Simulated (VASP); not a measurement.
# Li3Au in VASP: a series of runs, part 2 of 2

VASP 6.6.1. The steps go on from the part before.

## (3) Single point, PBEsol (biaxial strain in the a-b plane: +2.0 %)

INCAR reads:

```
SYSTEM = Li3Au
  PREC = Accurate
  ENCUT = 520
  EDIFF = 1E-6
  ISMEAR = 0
  SIGMA = 0.1
  LREAL = .False.
  LASPH = .True.
  NELM = 100
  ALGO = Fast
  ISIF = 2
  LWAVE = .False.
  LCHARG = .True.
  GGA = PS
  LELF = .True.
  LVHAR = .True.
  NBANDS = 18
```

KPOINTS reads:

```
regular mesh
0
Gamma
  14 14 14
  0 0 0
```

POSCAR reads:

```
Li3Au
1.0
    0.0000000000      3.1713704436      3.1713704436
    3.1713704436      0.0000000000      3.1713704436
    3.1050411271      3.1050411271      0.0663293165
Li Au
3 1
Direct
    0.2497895594      0.2497895594      0.2506313217
    0.7502104406      0.7502104406      0.7493686783
    0.5000000000      0.5000000000      0.5000000000
    0.0000000000      0.0000000000      0.0000000000
```

Potentials or basis: VASP PAW PBE potentials, release 64 (Li_sv, Au).

On the command line:

```sh
$ cat potpaw_PBE.64/Li_sv/POTCAR potpaw_PBE.64/Au/POTCAR > POTCAR
$ mpirun -np 1 vasp_std > vasp.out
```

OUTCAR:

```text
SYSTEM = Li3Au
   PREC = Accurate
   ENCUT = 520
   EDIFF = 1E-6
   ISMEAR = 0
   LREAL = .False.
   LASPH = .True.
   NELM = 100
   ISIF = 2
   GGA = PS

 ion  position               nearest neighbor table
   1  0.250  0.250  0.251-   4 2.66   4 2.74   4 2.74   4 2.74
   2  0.750  0.750  0.749-   4 2.66   4 2.74   4 2.74   4 2.74
   3  0.500  0.500  0.500-
   4  0.000  0.000  0.000-   2 2.66   1 2.66   2 2.74   1 2.74   2 2.74   2 2.74   1 2.74   1 2.74

  LATTYP: Found a trigonal (rhomboedric) cell.
 ALAT       =     4.3916922001
 COS(alpha) =     0.4785290013

  Lattice vectors:

 A1 = (   3.1050411271,  -0.0663293165,  -3.1050411271)
 A2 = (  -0.0663293165,   3.1050411271,  -3.1050411271)
 A3 = (   3.1050411271,   3.1050411271,   0.0663293165)

Analysis of symmetry for initial positions (statically):
=====================================================================
 Subroutine PRICEL returns:
 Original cell was already a primitive cell.

 Routine SETGRP: Setting up the symmetry group for a
 trigonal (rhombohedral) supercell.

 Subroutine GETGRP returns: Found 12 space group operations
 (whereof 12 operations were pure point group operations)
 out of a pool of 12 trial point group operations.

The static configuration has the point symmetry D_3d.

Analysis of symmetry for dynamics (positions and initial velocities):
=====================================================================
 Subroutine PRICEL returns:
 Original cell was already a primitive cell.

 Routine SETGRP: Setting up the symmetry group for a
 trigonal (rhombohedral) supercell.

 Subroutine GETGRP returns: Found 12 space group operations
 (whereof 12 operations were pure point group operations)
 out of a pool of 12 trial point group operations.

The dynamic configuration has the point symmetry D_3d.

 Subroutine INISYM returns: Found 12 space group operations
 (whereof 12 operations are pure point group operations),
 and found     1 'primitive' translations

----------------------------------------------------------------------------------------

                                     Primitive cell

  volume of cell :      61.7914

  direct lattice vectors                    reciprocal lattice vectors
     0.000000000  3.171370444  3.171370444    -0.159362686  0.155958409  0.159362686
     3.171370444  0.000000000  3.171370444     0.155958409 -0.159362686  0.159362686
     3.105041127  3.105041127  0.066329316     0.162766962  0.162766962 -0.162766962

  length of vectors
     4.484995093  4.484995093  4.391692200     0.274072904  0.274072904  0.281920648

  position of ions in fractional coordinates (direct lattice)
     0.249789559  0.249789559  0.250631322
     0.750210441  0.750210441  0.749368678
     0.500000000  0.500000000  0.500000000
     0.000000000  0.000000000  0.000000000

  ion indices of the primitive-cell ions
   primitive index   ion index
                 1           1
                 2           2
                 3           3
                 4           4

----------------------------------------------------------------------------------------

 KPOINTS: regular mesh

Automatic generation of k-mesh.
 Grid dimensions read from file:
 generate k-points for:   14   14   14

 Generating k-lattice:

  Cartesian coordinates                     Fractional coordinates (reciprocal lattice)
    -0.011383049  0.011139886  0.011383049     0.071428571  0.000000000  0.000000000
     0.011139886 -0.011383049  0.011383049     0.000000000  0.071428571  0.000000000
     0.011626212  0.011626212 -0.011626212     0.000000000  0.000000000  0.071428571

  Length of vectors
     0.019576636  0.019576636  0.020137189

  Shift w.r.t. Gamma in fractional coordinates (k-lattice)
     0.000000000  0.000000000  0.000000000

 Subroutine IBZKPT returns following result:
 ===========================================

 Found    288 irreducible k-points:

 Following reciprocal coordinates:
            Coordinates               Weight
  0.000000  0.000000  0.000000      1.000000
  0.071429  0.000000  0.000000      6.000000
  0.142857  0.000000 -0.000000      6.000000
  0.214286  0.000000 -0.000000      6.000000
  0.285714  0.000000  0.000000      6.000000
  0.357143  0.000000  0.000000      6.000000
[... 16 lines left out ...]
  0.214286  0.142857  0.000000     12.000000
  0.285714  0.142857  0.000000     12.000000
 [... further k-points ...]
   k-points           NKPTS =    288   k-points in BZ     NKDIM =    288   number of bands    NBANDS=     18
   number of dos      NEDOS =    301   number of ions     NIONS =      4
   total plane-waves  NPLWV =  46656
   dimension x,y,z NGX =    36 NGY =   36 NGZ =   36
   dimension x,y,z NGXF=    72 NGYF=   72 NGZF=   72
   ions per type =               3   1
   NGX,Y,Z   is equivalent  to a cutoff of  13.34, 13.34, 13.63 a.u.
   NGXF,Y,Z  is equivalent  to a cutoff of  26.69, 26.69, 27.26 a.u.
 SYSTEM =  Li3Au
   PREC   = accura    normal or accurate (medium, high low for compatibility)
   ISTART =      0    job   : 0-new  1-cont  2-samecut
   ICHARG =      2    charge: 1-file 2-atom 10-const
   ISPIN  =      1    spin polarized calculation?
   LNONCOLLINEAR =      F non collinear calculations
   LSORBIT =      F    spin-orbit coupling
   LASPH  =      T    aspherical Exc in radial PAW
   ENCUT  =  520.0 eV  38.22 Ry    6.18 a.u.   8.34  8.34  8.17*2*pi/ulx,y,z
   NELM   =    100;   NELMIN=  2; NELMDL= -5     # of ELM steps
   EDIFF  = 0.1E-05   stopping-criterion for ELM
   LREAL  =      F    real-space projection
   EDIFFG = 0.1E-04   stopping-criterion for IOM
   NSW    =      0    number of steps for IOM
   IBRION =     -1    ionic relax: 0-MD 1-quasi-New 2-CG
   NFREE  =      0    steps in history (QN), initial steepest desc. (CG)
   ISIF   =      2    stress and relaxation
   ISYM   =      2    0-nonsym 1-usesym 2-fastsym
   POTIM  = 0.5000    time-step for ionic-motion
   TEBEG  =    0.0;   TEEND  =   0.0 temperature during run
   PSTRESS=    0.0 pullay stress
   NELECT =      20.0000    total number of electrons
   NUPDOWN=      -1.0000    fix difference up-down
   EMIN   =  10.00;   EMAX   =-10.00  energy-range for DOS
   EFERMI =   0.00;   METHOD = LEGACY
   ISMEAR =     0;   SIGMA  =   0.10  broadening in eV -4-tet -1-fermi 0-gaus
   EFERMI_NEDOS =   21; number of points for ismear=-14 and -15
   IALGO  =     68    algorithm
   IMIX   =      4    mixing-type and parameters
     AMIX     =   0.40;   BMIX     =  1.00
     AMIX_MAG =   1.60;   BMIX_MAG =  1.00
  volume/ion in A,a.u.               =      15.45       104.25
  Fermi-wavevector in a.u.,A,eV,Ry     =   1.124024  2.124097 17.190009  1.263430
  Thomas-Fermi vector in A             =   2.260694
   LORBIT       =      0    0 simple, 1 ext, 2 COOP (PROOUT), +10 PAW based schemes
   GGA     = PS    functional components
   LHFCALC =     F    Hartree Fock is set to
   AEXX    =    0.0000 exact exchange contribution
   IVDW    =     0    specifies the selected vdW correction
   LEPSILON=     F    determine dielectric tensor
   LRPA    =     F    only Hartree local field effects (RPA)
 non-spin polarized calculation
 RMM-DIIS sequential band-by-band and
 Gauss-broadening in eV      SIGMA  =   0.10
  energy-cutoff  :      520.00
  volume of cell :       61.79
 maximum number of plane-waves:      1684
 NGX is ok and might be reduce to    36
   NGX = 17   NGY = 17   NGZ = 17

 number of electron      20.0000003 magnetization

 Free energy of the ion-electron system (eV)
  ---------------------------------------------------
  ext. energy  EPLUGINS =         0.00000000
  ---------------------------------------------------
  free energy    TOTEN  =       -11.29015862 eV

  energy without entropy =      -11.28258864  energy(sigma->0) =      -11.28637363

 E-fermi :   3.5970     XC(G=0):  -9.2331

 val. band max:        3.5903953703   @ k =  -0.1429  -0.2857   0.1429
 cond. band min:       3.6043493058   @ k =  -0.2143  -0.3571   0.2143
 fundamental gap:      0.0139539355
 Fermi energy:         3.5969774186

 k-point     1 :       0.0000    0.0000    0.0000
  band No.  band energies     occupation
      1     -42.1398      2.00000
      2     -41.5522      2.00000
      3     -41.5381      2.00000
      4      -2.3990      2.00000
      5      -0.8939      2.00000
      6      -0.8939      2.00000
[... 10 lines left out ...]
     17      10.4358      0.00000
     18      10.4358      0.00000
[... 466 lines left out ...]
      2     -41.5503      2.00000
      3     -41.5406      2.00000
      4      -1.7833      2.00000
      5      -0.8578      2.00000
      6      -0.7856      2.00000
[... 10 lines left out ...]
     17      11.8684      0.00000
     18      13.0001      0.00000

 [... further k-points ...]
[... 5 lines left out ...]
  --------------------------------------------------------------------------------------
  -------------------------------------------------------------------------------------
  Total       -0.4038176     -0.4038176     -0.4038176      0.2255631     -0.2255631     -0.2255631
  in kB      -10.4705168    -10.4705168    -10.4705168      5.8485860     -5.8485860     -5.8485860
  external PRESSURE =     -10.4705168 kB  Pullay stress =       0.0000000 kB

 VOLUME and BASIS-vectors are now :
 -----------------------------------------------------------------------------
  energy-cutoff  :      520.00
  volume of cell :       61.79
      direct lattice vectors                 reciprocal lattice vectors
     0.000000000  3.171370444  3.171370444    -0.159362686  0.155958409  0.159362686
     3.171370444  0.000000000  3.171370444     0.155958409 -0.159362686  0.159362686
     3.105041127  3.105041127  0.066329316     0.162766962  0.162766962 -0.162766962

 POSITION                                       TOTAL-FORCE (eV/Angst)
 -----------------------------------------------------------------------------------
      1.57040      1.57040      1.60097        -0.000078     -0.000078      0.000078
      4.70602      4.70602      4.80810         0.000078      0.000078     -0.000078
      3.13821      3.13821      3.20454        -0.000000      0.000000     -0.000000
      0.00000      0.00000      0.00000         0.000000      0.000000     -0.000000
 -----------------------------------------------------------------------------------
    total drift:                                0.000000      0.000000      0.000000

  FREE ENERGIE OF THE ION-ELECTRON SYSTEM (eV)
  ---------------------------------------------------
  free  energy   TOTEN  =       -11.2901586225 eV

  energy  without entropy=      -11.2825886376  energy(sigma->0) =      -11.28637363
```

OSZICAR:

```text
N       E                     dE             d eps       ncg     rms          rms(c)
DAV:   1     0.104120281482E+03    0.10412E+03   -0.91153E+03 10472   0.115E+03
DAV:   2     0.521255313702E-01   -0.10407E+03   -0.98045E+02 11452   0.260E+02
DAV:   3    -0.120810272021E+02   -0.12133E+02   -0.11986E+02 19406   0.529E+01
[... 11 lines left out ...]
RMM:  15    -0.112901494891E+02   -0.27610E-05   -0.10450E-04 16343   0.520E-02    0.205E-02
RMM:  16    -0.112901546966E+02   -0.52075E-05   -0.51846E-05 15768   0.345E-02    0.167E-02
RMM:  17    -0.112901576320E+02   -0.29354E-05   -0.27012E-05 14459   0.248E-02    0.133E-02
RMM:  18    -0.112901580648E+02   -0.43285E-06   -0.14022E-05 14731   0.186E-02    0.680E-03
RMM:  19    -0.112901586225E+02   -0.55761E-06   -0.66363E-06 12718   0.139E-02
   1 F= -.11290159E+02 E0= -.11286374E+02  d E =-.756998E-02
```

It took 9.7 min on 1 thread of Intel Xeon Platinum 8259CL at 2.50GHz (Skylake/Cascade Lake), shared host; peak memory 0.43 GiB.

What came out:

```yaml
Free_energy: -11.2902 eV
Band_gap_on_the_k_mesh: zero (bands 10 and 11 overlap by 4.64 eV)
```

Levels at points of the mesh, in eV from the Fermi level:
```tsv
k point	band 7	band 8	band 9	band 10	band 11	band 12	band 13	band 14
(0.00, 0.00, 0.00)	-4.49	-4.11	-4.11	3.89	3.89	4.27	5.77	5.77
(0.50, 0.00, 0.00)	-4.01	-4.01	-3.60	-2.11	3.03	3.13	4.56	4.57
(0.50, 0.50, 0.00)	-4.00	-3.96	-3.14	-1.35	-0.06	0.18	3.89	6.37
(0.00, 0.00, 0.50)	-4.00	-4.00	-3.59	-2.00	2.85	2.85	4.40	4.40
```

Caveat: the cell differs from its parent crystal (biaxial strain in the a-b plane: +2.0 %); the cutoff is under 1.25 times the usual one of these potentials, so pressure, stress and relaxed cells hold a basis-set (Pulay) error; the PAW data sets were made with another functional, which shifts forces and pressure a little; spin-orbit coupling is left out, which moves the levels of the heavy elements.

## (4) Single point, PBEsol (biaxial strain in the a-b plane: +3.0 %)

INCAR reads:

```
SYSTEM = Li3Au
PREC = Accurate
ENCUT = 520
EDIFF = 1E-6
ISMEAR = 0
SIGMA = 0.1
LREAL = .False.
LASPH = .True.
NELM = 60
ALGO = Fast
ISIF = 2
LWAVE = .False.
LCHARG = .False.
GGA = PS
NBANDS = 18
```

KPOINTS is that of step 3.

POSCAR reads:

```
Li3Au
1.0
    0.0000000000      3.2024623107      3.2024623107
    3.2024623107      0.0000000000      3.2024623107
    3.1029683360      3.1029683360      0.0994939747
Li Au
3 1
Direct
    0.2497907849      0.2497907849      0.2506276454
    0.7502092151      0.7502092151      0.7493723546
    0.5000000000      0.5000000000      0.5000000000
    0.0000000000      0.0000000000      0.0000000000
```

On the command line:

```sh
$ cat potpaw_PBE.64/Li_sv/POTCAR potpaw_PBE.64/Au/POTCAR > POTCAR
$ mpirun -np 1 vasp_std > vasp.out
```

Wall time 13 min (1 thread of Intel Xeon Platinum 8259CL at 2.50GHz (Skylake/Cascade Lake), shared host); peak memory 0.43 GiB.

It converged, with:

* Free energy: -11.2755 eV
* Largest force: 0.005 eV/Å
* Band gap on the k mesh: zero (bands 10 and 11 overlap by 4.55 eV)

Forces in eV/Å, atoms in the order of the input:
```
Li   0.003  0.003 -0.003
Li  -0.003 -0.003  0.003
Li   0.000  0.000  0.000
Au   0.000  0.000  0.000
```

Levels at points of the mesh, in eV from the Fermi level:
```csv
k point,band 7,band 8,band 9,band 10,band 11,band 12,band 13,band 14
"(0.00, 0.00, 0.00)",-4.45,-4.08,-4.08,3.81,3.81,4.36,5.66,5.66
"(0.50, 0.00, 0.00)",-3.99,-3.99,-3.58,-2.11,3.02,3.17,4.53,4.56
"(0.50, 0.50, 0.00)",-3.96,-3.93,-3.12,-1.33,-0.10,0.26,3.81,6.30
"(0.00, 0.00, 0.50)",-3.96,-3.96,-3.57,-1.94,2.76,2.76,4.29,4.29
```

Caveat: the cell differs from its parent crystal (biaxial strain in the a-b plane: +3.0 %); the cutoff is under 1.25 times the usual one of these potentials, so pressure, stress and relaxed cells hold a basis-set (Pulay) error; the PAW data sets were made with another functional, which shifts forces and pressure a little; spin-orbit coupling is left out, which moves the levels of the heavy elements.

## (5) Single point, PBEsol (14.13 Å³/atom)

This run uses another cell than the first one, of 14.13 Å³/atom.

INCAR reads:

```
PREC = Accurate ; ENCUT = 520
EDIFF = 1E-7 ; ISMEAR = 0
SIGMA = 0.1 ; LREAL = F
LASPH = T ; NELM = 80
ALGO = Normal ; ISIF = 2
LWAVE = F ; LCHARG = F
GGA = PS ; NBANDS = 18
```

KPOINTS reads:

```
regular mesh
0
Gamma
  12 12 12
```

POSCAR reads:

```
Li3Au
1.0
    0.0000000000      3.0457161099      3.0457161099
    3.0457161099      0.0000000000      3.0457161099
    3.0457161099      3.0457161099      0.0000000000
Li Au
3 1
Direct
    0.2500000000      0.2500000000      0.2500000000
    0.7500000000      0.7500000000      0.7500000000
    0.5000000000      0.5000000000      0.5000000000
    0.0000000000      0.0000000000      0.0000000000
```

On the command line:

```sh
$ cat potpaw_PBE.64/Li_sv/POTCAR potpaw_PBE.64/Au/POTCAR > POTCAR
$ mpirun -np 1 vasp_std > vasp.out
```

It took 35 s on 1 thread of AMD EPYC 9R45 (Zen 5), shared host; peak memory 0.19 GiB.

It converged, with:

* Free energy: -11.2724 eV
* Band gap on the k mesh: zero (bands 10 and 11 overlap by 4.87 eV)

Levels at points of the mesh, in eV from the Fermi level:
```
           k point  band 7  band 8  band 9  band 10  band 11  band 12  band 13  band 14
(0.00, 0.00, 0.00)   -4.77   -4.33   -4.33     4.18     4.18     4.18     6.26     6.26
(0.50, 0.00, 0.00)   -4.20   -4.20   -3.74    -2.21     3.12     3.12     4.82     4.82
(0.50, 0.50, 0.00)   -4.20   -4.15   -3.23    -1.44    -0.05    -0.05     4.36     6.94
```

Caveat: the cutoff is under 1.25 times the usual one of these potentials, so pressure, stress and relaxed cells hold a basis-set (Pulay) error; the PAW data sets were made with another functional, which shifts forces and pressure a little; spin-orbit coupling is left out, which moves the levels of the heavy elements.

## (6) Single point, PBEsol (14.58 Å³/atom)

This run uses another cell than the first one, of 14.58 Å³/atom.

INCAR reads:

```
  PREC = Accurate
  ENCUT = 520
  EDIFF = 1E-7
  ISMEAR = 0
  SIGMA = 0.1
  LREAL = F
  LASPH = T
  NELM = 60
  ALGO = Normal
  ISIF = 2
  LWAVE = F
  LCHARG = T
  GGA = PS
  LELF = T
  LVHAR = T
  NBANDS = 18
```

KPOINTS is that of step 5.

POSCAR reads:

```
Li3Au
1.0
    0.0000000000      3.0777786357      3.0777786357
    3.0777786357      0.0000000000      3.0777786357
    3.0777786357      3.0777786357      0.0000000000
Li Au
3 1
Direct
    0.2500000000      0.2500000000      0.2500000000
    0.7500000000      0.7500000000      0.7500000000
    0.5000000000      0.5000000000      0.5000000000
    0.0000000000      0.0000000000      0.0000000000
```

Potentials or basis: VASP PAW PBE potentials, release 64 (Li_sv, Au).

On the command line:

```sh
$ cat potpaw_PBE.64/Li_sv/POTCAR potpaw_PBE.64/Au/POTCAR > POTCAR
$ mpirun -np 1 vasp_std > vasp.out
```

Wall time 36 s (1 thread of AMD EPYC 9R45 (Zen 5), shared host); peak memory 0.19 GiB.

The run converged. Its results:

```yaml
Free_energy: -11.2942 eV
Band_gap_on_the_k_mesh: zero (bands 10 and 11 overlap by 4.79 eV)
```

Levels at points of the mesh, in eV from the Fermi level:
```csv
k point,band 6,band 7,band 8,band 9,band 10,band 11,band 12,band 13,band 14,band 15
"(0.00, 0.00, 0.00)",-4.68,-4.68,-4.26,-4.26,4.11,4.11,4.11,6.11,6.11,6.11
"(0.50, 0.00, 0.00)",-4.64,-4.14,-4.14,-3.70,-2.18,3.07,3.07,4.70,4.70,7.21
"(0.50, 0.50, 0.00)",-4.14,-4.14,-4.09,-3.21,-1.42,-0.02,-0.02,4.18,6.72,11.27
```

Caveat: the cutoff is under 1.25 times the usual one of these potentials, so pressure, stress and relaxed cells hold a basis-set (Pulay) error; the PAW data sets were made with another functional, which shifts forces and pressure a little; spin-orbit coupling is left out, which moves the levels of the heavy elements.

## (7) Summary

| cell | k mesh | gap on the mesh (eV) |
| --- | --- | --- |
| a = 4.485, b = 4.485, c = 4.400 Å, angles 59.4, 59.4, 60.0°, 4 atoms | 14 × 14 × 14 | none |
| a = 4.485, b = 4.485, c = 4.392 Å, angles 59.3, 59.3, 60.0°, 4 atoms | 14 × 14 × 14 | none |
| a = 4.529, b = 4.529, c = 4.389 Å, angles 58.9, 58.9, 60.0°, 4 atoms | 14 × 14 × 14 | none |
| a = 4.307 Å, angles 60.0°, 4 atoms | 12 × 12 × 12 | none |
| a = 4.353 Å, angles 60.0°, 4 atoms | 12 × 12 × 12 | none |

Alike in all rows: task single point; level PBEsol; potentials or basis VASP PAW PBE potentials, release 64 (Li_sv, Au); no spin polarisation; cutoff (eV) 520; smearing gaussian 0.1 eV.

Caveats: the cutoff is under 1.25 times the usual one of these potentials, so pressure, stress and relaxed cells hold a basis-set (Pulay) error; the PAW data sets were made with another functional, which shifts forces and pressure a little; spin-orbit coupling is left out, which moves the levels of the heavy elements.

Absolute energies hang on the potentials; compare differences alone.
